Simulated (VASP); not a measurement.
## Ti2CCl2: work function with PBEsol

Ti2CCl2, a slab with vacuum:

```xyz
10
Lattice="3.2338 0.0000 0.0000 -1.6169 2.8005 0.0000 0.0000 0.0000 29.8066" Properties=species:S:1:pos:R:3 pbc="T T T"
Cl    0.0000    1.8670    7.5000
Cl    1.6169    0.9335   13.0496
Cl    0.0000    1.8670   16.7570
Cl    1.6169    0.9335   22.3066
Ti    1.6169    0.9335    9.1869
Ti    0.0000    1.8670   11.3627
Ti    1.6169    0.9335   18.4439
Ti    0.0000    1.8670   20.6197
C     0.0000    0.0000   10.2748
C     0.0000    0.0000   19.5318
```

```
Program                : VASP 6.6.1
Task                   : work function
Functional             : PBEsol
Potentials or basis    : VASP PAW PBE potentials, release 64 (Cl, Ti_sv, C)
Cutoff                 : 520 eV
k mesh                 : 7 × 7 × 1
Occupations            : fermi-dirac, width 0.05 eV
Spin                   : no spin polarisation
Dipole correction      : yes
Further INCAR settings : ALGO = Normal; EDIFF = 1e-06
```

```
Largest force                   : 0.431 eV/Å
Band gap on the k mesh          : none (metal or under the smearing width)
Work function of the upper face : 4.57 eV
Work function of the lower face : 4.57 eV
```

Forces in eV/Å, atoms in the order of the input:
```
Cl   0.000  0.000  0.431
Cl   0.000  0.000 -0.428
Cl   0.000  0.000  0.428
Cl   0.000  0.000 -0.431
Ti   0.000  0.000 -0.181
Ti   0.000  0.000  0.182
Ti   0.000  0.000 -0.182
Ti   0.000  0.000  0.181
C    0.000  0.000 -0.001
C    0.000  0.000  0.001
```

Levels at points of the mesh, in eV from the Fermi level:
| k point | band 39 | band 40 | band 41 | band 42 | band 43 | band 44 | band 45 | band 46 |
| --- | --- | --- | --- | --- | --- | --- | --- | --- |
| (0.00, 0.00, 0.00) | -2.07 | -2.07 | -0.24 | -0.24 | -0.24 | -0.24 | 0.39 | 0.41 |

It took 4.8 min on 1 thread of Intel(R) Xeon(R) Platinum 8175M CPU @ 2.50GHz (Skylake/Cascade Lake) (shared host), peak memory 0.4 GiB.

Caveat: the PAW data sets were made with another functional, which shifts forces and pressure a little; semilocal functionals often make such compounds metallic where correlation or magnetic order opens a gap, which also shifts bond lengths.
